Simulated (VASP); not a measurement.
# CaIr2 (Fd-3m) in VASP: single point with r2SCAN

Aim: the single point of CaIr2 with r2SCAN.

Everything below comes from runs of VASP 6.6.1. Logs are shortened: lines on timing, memory, paths and dates and some standing lists are left out, and cuts for length are marked.

## Step 1: The cell of the first run

It takes space group Fd-3m (No. 227, cubic). Conventional cell: a = 7.542 Å, b = 7.542 Å, c = 7.542 Å, α = 90.00°, β = 90.00°, γ = 90.00°. Ca (site symmetry -43m) has 12 Ir at 3.13 Å and 4 Ca at 3.27 Å within 4.1 Å. Within 3.5 Å of Ir (site symmetry -3m) lie 6 Ir at 2.67 Å and 6 Ca at 3.13 Å.

## Step 2: Single point, r2SCAN

File POSCAR:

```
CaIr2
1.0
    0.0000000000      3.7711580400      3.7711580400
    3.7711580400      0.0000000000      3.7711580400
    3.7711580400      3.7711580400      0.0000000000
Ca Ir
2 4
Direct
    0.2500000000      0.2500000000      0.2500000000
    0.0000000000      0.0000000000      0.0000000000
    0.6250000000      0.6250000000      0.6250000000
    0.1250000000      0.6250000000      0.6250000000
    0.6250000000      0.1250000000      0.6250000000
    0.6250000000      0.6250000000      0.1250000000
```

File INCAR.step1:

```
SYSTEM = CaIr2
ALGO     = Normal         ! electronic algorithm
EDIFF    = 1E-4           ! SCF threshold, eV
ENCUT    = 520            ! plane-wave cutoff, eV
GGA      = PE             ! functional
ISMEAR   = -1             ! smearing method
LASPH    = .True.         ! aspherical terms in the spheres
LCHARG   = .False.        ! write CHGCAR
LREAL    = .False.        ! projectors in reciprocal space
LWAVE    = .True.         ! write WAVECAR
NBANDS   = 37             ! bands
NELM     = 100            ! most SCF steps
PREC     = Accurate       ! precision mode
SIGMA    = 0.1            ! smearing width, eV
```

File INCAR.step2:

```
SYSTEM = CaIr2
ALGO     = Normal         ! electronic algorithm
EDIFF    = 1E-6           ! SCF threshold, eV
ENCUT    = 520            ! plane-wave cutoff, eV
ISIF     = 2              ! what is computed and relaxed
ISMEAR   = -1             ! smearing method
ISTART   = 1            
LASPH    = .True.         ! aspherical terms in the spheres
LCHARG   = .True.         ! write CHGCAR
LELF     = .True.         ! ELF
LMIXTAU  = .True.       
LREAL    = .False.        ! projectors in reciprocal space
LVHAR    = .True.       
LWAVE    = .False.        ! write WAVECAR
METAGGA  = R2SCAN         ! meta-GGA
NBANDS   = 37             ! bands
NELM     = 100            ! most SCF steps
PREC     = Accurate       ! precision mode
SIGMA    = 0.1            ! smearing width, eV
```

File KPOINTS:

```
k-points
0
Gamma
  6 6 6
  0 0 0
```

Potentials or basis: VASP PAW PBE potentials, release 64 (Ca_sv, Ir).

Run with:

```sh
$ cat potpaw_PBE.64/Ca_sv/POTCAR potpaw_PBE.64/Ir/POTCAR > POTCAR
$ cp INCAR.step1 INCAR
$ mpirun -np 1 vasp_std > vasp.out
$ cp INCAR.step2 INCAR
$ mpirun -np 1 vasp_std > vasp.out
```

OUTCAR:

```text
SYSTEM = CaIr2
   EDIFF = 1E-6
   ENCUT = 520
   ISIF = 2
   ISMEAR = -1
   ISTART = 1
   LASPH = .True.
   LREAL = .False.
   METAGGA = R2SCAN
   NELM = 100
   PREC = Accurate

 ion  position               nearest neighbor table
   1  0.250  0.250  0.250-   4 3.13   5 3.13   6 3.13   3 3.13   4 3.13   5 3.13   3 3.13   4 3.13
                             6 3.13   3 3.13   5 3.13   6 3.13
   2  0.000  0.000  0.000-   3 3.13   5 3.13   6 3.13   3 3.13   4 3.13   6 3.13   3 3.13   4 3.13
                             5 3.13   4 3.13   5 3.13   6 3.13
   3  0.625  0.625  0.625-   4 2.67   5 2.67   6 2.67   6 2.67   5 2.67   4 2.67   2 3.13   1 3.13
                             2 3.13   1 3.13   2 3.13   1 3.13
   4  0.125  0.625  0.625-   3 2.67   6 2.67   5 2.67   3 2.67   5 2.67   6 2.67   1 3.13   2 3.13
                             1 3.13   2 3.13   1 3.13   2 3.13
   5  0.625  0.125  0.625-   3 2.67   6 2.67   3 2.67   4 2.67   6 2.67   4 2.67   1 3.13   1 3.13
                             2 3.13   1 3.13   2 3.13   2 3.13
   6  0.625  0.625  0.125-   3 2.67   3 2.67   4 2.67   5 2.67   5 2.67   4 2.67   1 3.13   2 3.13
                             2 3.13   1 3.13   2 3.13   1 3.13

  LATTYP: Found a face centered cubic cell.
 ALAT       =     7.5423160800

  Lattice vectors:

 A1 = (   0.0000000000,   3.7711580400,   3.7711580400)
 A2 = (   3.7711580400,   0.0000000000,   3.7711580400)
 A3 = (   3.7711580400,   3.7711580400,   0.0000000000)

Analysis of symmetry for initial positions (statically):
=====================================================================
 Subroutine PRICEL returns:
 Original cell was already a primitive cell.

 Routine SETGRP: Setting up the symmetry group for a
 face centered cubic supercell.

 Subroutine GETGRP returns: Found 48 space group operations
 (whereof 24 operations were pure point group operations)
 out of a pool of 48 trial point group operations.

The static configuration has the point symmetry T_d .
 The point group associated with its full space group is O_h .

Analysis of symmetry for dynamics (positions and initial velocities):
=====================================================================
 Subroutine PRICEL returns:
 Original cell was already a primitive cell.

 Routine SETGRP: Setting up the symmetry group for a
 face centered cubic supercell.

 Subroutine GETGRP returns: Found 48 space group operations
 (whereof 24 operations were pure point group operations)
 out of a pool of 48 trial point group operations.

The dynamic configuration has the point symmetry T_d .
 The point group associated with its full space group is O_h .

 Subroutine INISYM returns: Found 48 space group operations
 (whereof 24 operations are pure point group operations),
 and found     1 'primitive' translations

----------------------------------------------------------------------------------------

                                     Primitive cell

  volume of cell :     107.2641

  direct lattice vectors                    reciprocal lattice vectors
     0.000000000  3.771158040  3.771158040    -0.132585268  0.132585268  0.132585268
     3.771158040  0.000000000  3.771158040     0.132585268 -0.132585268  0.132585268
     3.771158040  3.771158040  0.000000000     0.132585268  0.132585268 -0.132585268

  length of vectors
     5.333222846  5.333222846  5.333222846     0.229644421  0.229644421  0.229644421

  position of ions in fractional coordinates (direct lattice)
     0.250000000  0.250000000  0.250000000
     0.000000000  0.000000000  0.000000000
     0.625000000  0.625000000  0.625000000
     0.125000000  0.625000000  0.625000000
     0.625000000  0.125000000  0.625000000
     0.625000000  0.625000000  0.125000000

  ion indices of the primitive-cell ions
   primitive index   ion index
                 1           1
                 2           2
                 3           3
                 4           4
                 5           5
                 6           6

----------------------------------------------------------------------------------------

 KPOINTS: k-points

Automatic generation of k-mesh.
 Grid dimensions read from file:
 generate k-points for:    6    6    6

 Generating k-lattice:

  Cartesian coordinates                     Fractional coordinates (reciprocal lattice)
    -0.022097545  0.022097545  0.022097545     0.166666667  0.000000000  0.000000000
     0.022097545 -0.022097545  0.022097545     0.000000000  0.166666667  0.000000000
     0.022097545  0.022097545 -0.022097545     0.000000000  0.000000000  0.166666667

  Length of vectors
     0.038274070  0.038274070  0.038274070

  Shift w.r.t. Gamma in fractional coordinates (k-lattice)
     0.000000000  0.000000000  0.000000000

 Subroutine IBZKPT returns following result:
 ===========================================

 Found     16 irreducible k-points:

 Following reciprocal coordinates:
            Coordinates               Weight
  0.000000  0.000000  0.000000      1.000000
  0.166667  0.000000  0.000000      8.000000
  0.333333  0.000000  0.000000      8.000000
  0.500000  0.000000  0.000000      4.000000
  0.166667  0.166667  0.000000      6.000000
  0.333333  0.166667  0.000000     24.000000
[... 8 lines left out ...]
 -0.333333  0.333333  0.166667     24.000000
 -0.333333  0.500000  0.166667     12.000000
   k-points           NKPTS =     16   k-points in BZ     NKDIM =     16   number of bands    NBANDS=     37
   number of dos      NEDOS =    301   number of ions     NIONS =      6
   total plane-waves  NPLWV =  64000
   dimension x,y,z NGX =    40 NGY =   40 NGZ =   40
   dimension x,y,z NGXF=    80 NGYF=   80 NGZF=   80
   ions per type =               2   4
   NGX,Y,Z   is equivalent  to a cutoff of  12.47, 12.47, 12.47 a.u.
   NGXF,Y,Z  is equivalent  to a cutoff of  24.94, 24.94, 24.94 a.u.
 SYSTEM =  CaIr2
   PREC   = accura    normal or accurate (medium, high low for compatibility)
   ISTART =      1    job   : 0-new  1-cont  2-samecut
   ICHARG =      0    charge: 1-file 2-atom 10-const
   ISPIN  =      1    spin polarized calculation?
   LNONCOLLINEAR =      F non collinear calculations
   LSORBIT =      F    spin-orbit coupling
   LASPH  =      T    aspherical Exc in radial PAW
   ENCUT  =  520.0 eV  38.22 Ry    6.18 a.u.   9.92  9.92  9.92*2*pi/ulx,y,z
   NELM   =    100;   NELMIN=  2; NELMDL=  0     # of ELM steps
   EDIFF  = 0.1E-05   stopping-criterion for ELM
   LREAL  =      F    real-space projection
   EDIFFG = 0.1E-04   stopping-criterion for IOM
   NSW    =      0    number of steps for IOM
   IBRION =     -1    ionic relax: 0-MD 1-quasi-New 2-CG
   NFREE  =      0    steps in history (QN), initial steepest desc. (CG)
   ISIF   =      2    stress and relaxation
   ISYM   =      2    0-nonsym 1-usesym 2-fastsym
   POTIM  = 0.5000    time-step for ionic-motion
   TEBEG  =    0.0;   TEEND  =   0.0 temperature during run
   PSTRESS=    0.0 pullay stress
   NELECT =      56.0000    total number of electrons
   NUPDOWN=      -1.0000    fix difference up-down
   EMIN   =  10.00;   EMAX   =-10.00  energy-range for DOS
   EFERMI =   0.00;   METHOD = LEGACY
   ISMEAR =    -1;   SIGMA  =   0.10  broadening in eV -4-tet -1-fermi 0-gaus
   EFERMI_NEDOS =   21; number of points for ismear=-14 and -15
   IALGO  =     38    algorithm
   IMIX   =      4    mixing-type and parameters
     AMIX     =   0.40;   BMIX     =  1.00
     AMIX_MAG =   1.60;   BMIX_MAG =  1.00
  volume/ion in A,a.u.               =      17.88       120.64
  Fermi-wavevector in a.u.,A,eV,Ry     =   1.318215  2.491064 23.642703  1.737690
  Thomas-Fermi vector in A             =   2.448200
   LORBIT       =      0    0 simple, 1 ext, 2 COOP (PROOUT), +10 PAW based schemes
   METAGGA = R2SCAN    functional components
   LHFCALC =     F    Hartree Fock is set to
   AEXX    =    0.0000 exact exchange contribution
   IVDW    =     0    specifies the selected vdW correction
   LEPSILON=     F    determine dielectric tensor
   LRPA    =     F    only Hartree local field effects (RPA)
 non-spin polarized calculation
  energy-cutoff  :      520.00
  volume of cell :      107.26
 maximum number of plane-waves:      2902
   NGX = 19   NGY = 19   NGZ = 19

 number of electron      56.0000003 magnetization

 Free energy of the ion-electron system (eV)
  ---------------------------------------------------
  ext. energy  EPLUGINS =         0.00000000
  ---------------------------------------------------
  free energy    TOTEN  =      -226.82084132 eV

  energy without entropy =     -226.64622972  energy(sigma->0) =     -226.73353552

 E-fermi :   6.3835     XC(G=0): -12.8318

 val. band max:        6.3791461257   @ k =   0.3333   0.1667   0.0000
 cond. band min:       6.4548549664   @ k =   0.5000   0.3333   0.1667
 fundamental gap:      0.0757088407
 Fermi energy:         6.3834679409

 k-point     1 :       0.0000    0.0000    0.0000
  band No.  band energies     occupation
      1     -35.2176      2.00000
      2     -35.1279      2.00000
      3     -15.5102      2.00000
      4     -15.5102      2.00000
      5     -15.5102      2.00000
      6     -15.2848      2.00000
[... 29 lines left out ...]
     36      10.9627      0.00000
     37      10.9627      0.00000

 k-point     2 :       0.1667    0.0000    0.0000
  band No.  band energies     occupation
      1     -35.2129      2.00000
      2     -35.1323      2.00000
      3     -15.5151      2.00000
      4     -15.5151      2.00000
      5     -15.5076      2.00000
      6     -15.2921      2.00000
[... 29 lines left out ...]
     36      10.7864      0.00000
     37      10.7864      0.00000

 k-point     3 :       0.3333    0.0000    0.0000
  band No.  band energies     occupation
      1     -35.2017      2.00000
      2     -35.1432      2.00000
      3     -15.5241      2.00000
      4     -15.5241      2.00000
      5     -15.5160      2.00000
      6     -15.2923      2.00000
[... 29 lines left out ...]
     36      10.5614      0.00000
     37      10.5614      0.00000

 k-point     4 :       0.5000    0.0000    0.0000
  band No.  band energies     occupation
      1     -35.1942      2.00000
      2     -35.1505      2.00000
      3     -15.5282      2.00000
      4     -15.5282      2.00000
      5     -15.5263      2.00000
      6     -15.2858      2.00000
[... 29 lines left out ...]
     36      10.5867      0.00000
     37      10.5867      0.00000
[... 363 lines left out ...]
      1     -35.1914      2.00000
      2     -35.1532      2.00000
      3     -15.5617      2.00000
      4     -15.5425      2.00000
      5     -15.4533      2.00000
      6     -15.3467      2.00000
[... 29 lines left out ...]
     36      10.4214      0.00000
     37      10.8429      0.00000

 k-point    15 :      -0.3333    0.3333    0.1667
  band No.  band energies     occupation
      1     -35.1832      2.00000
      2     -35.1613      2.00000
      3     -15.5717      2.00000
      4     -15.5487      2.00000
      5     -15.4407      2.00000
      6     -15.3573      2.00000
[... 29 lines left out ...]
     36      10.5718      0.00000
     37      11.6293      0.00000

 k-point    16 :      -0.3333    0.5000    0.1667
  band No.  band energies     occupation
      1     -35.1722      2.00000
      2     -35.1722      2.00000
      3     -15.5638      2.00000
      4     -15.5638      2.00000
      5     -15.3999      2.00000
      6     -15.3999      2.00000
[... 29 lines left out ...]
     36      10.6752      0.00000
     37      11.7715      0.00000

------------------------ aborting loop because EDIFF is reached ----------------------------------------

  FORCE on cell =-STRESS in cart. coord.  units (eV):
  Direction    XX          YY          ZZ          XY          YZ          ZX
  --------------------------------------------------------------------------------------
  -------------------------------------------------------------------------------------
  Total        0.0410303      0.0410303      0.0410303      0.0000000      0.0000000      0.0000000
  in kB        0.6128591      0.6128591      0.6128591      0.0000000      0.0000000      0.0000000
  external PRESSURE =       0.6128591 kB  Pullay stress =       0.0000000 kB

 VOLUME and BASIS-vectors are now :
 -----------------------------------------------------------------------------
  energy-cutoff  :      520.00
  volume of cell :      107.26
      direct lattice vectors                 reciprocal lattice vectors
     0.000000000  3.771158040  3.771158040    -0.132585268  0.132585268  0.132585268
     3.771158040  0.000000000  3.771158040     0.132585268 -0.132585268  0.132585268
     3.771158040  3.771158040  0.000000000     0.132585268  0.132585268 -0.132585268

 POSITION                                       TOTAL-FORCE (eV/Angst)
 -----------------------------------------------------------------------------------
      1.88558      1.88558      1.88558        -0.000000     -0.000000     -0.000000
      0.00000      0.00000      0.00000         0.000000      0.000000      0.000000
      4.71395      4.71395      4.71395        -0.000000     -0.000000      0.000000
      4.71395      2.82837      2.82837        -0.000000     -0.000000      0.000000
      2.82837      4.71395      2.82837        -0.000000     -0.000000      0.000000
      2.82837      2.82837      4.71395        -0.000000     -0.000000      0.000000
 -----------------------------------------------------------------------------------
    total drift:                                0.000000      0.000000      0.000000

  FREE ENERGIE OF THE ION-ELECTRON SYSTEM (eV)
  ---------------------------------------------------
  free  energy   TOTEN  =      -226.8208413196 eV

  energy  without entropy=     -226.6462297172  energy(sigma->0) =     -226.73353552
```

Run time: 7.4 min. Hardware: 1 thread of Intel Xeon 8259CL, shared host; peak memory 0.28 GiB.

Results:

| Quantity | Value |
| --- | --- |
| Free energy | -226.8208 eV |
| Pressure | 0.1 GPa |
| Band gap on the k mesh | zero (bands 28 and 29 overlap by 1.26 eV) |

Levels at points of the mesh, in eV from the Fermi level:
```tsv
k point	band 25	band 26	band 27	band 28	band 29	band 30	band 31	band 32
(0.00, 0.00, 0.00)	-0.19	-0.19	1.09	1.09	1.09	1.26	1.26	1.40
(0.50, 0.00, 0.00)	-0.48	-0.48	-0.43	-0.01	-0.01	1.94	2.58	2.58
(0.50, 0.50, 0.00)	-1.94	-1.94	-0.37	-0.37	-0.17	-0.17	1.90	1.90
```

Caveat: the PAW data sets were made with another functional, which shifts forces and pressure a little; spin-orbit coupling is left out, which moves the levels of the heavy elements.

The gap in the log of VASP goes by the Fermi energy; the results here count the filled bands.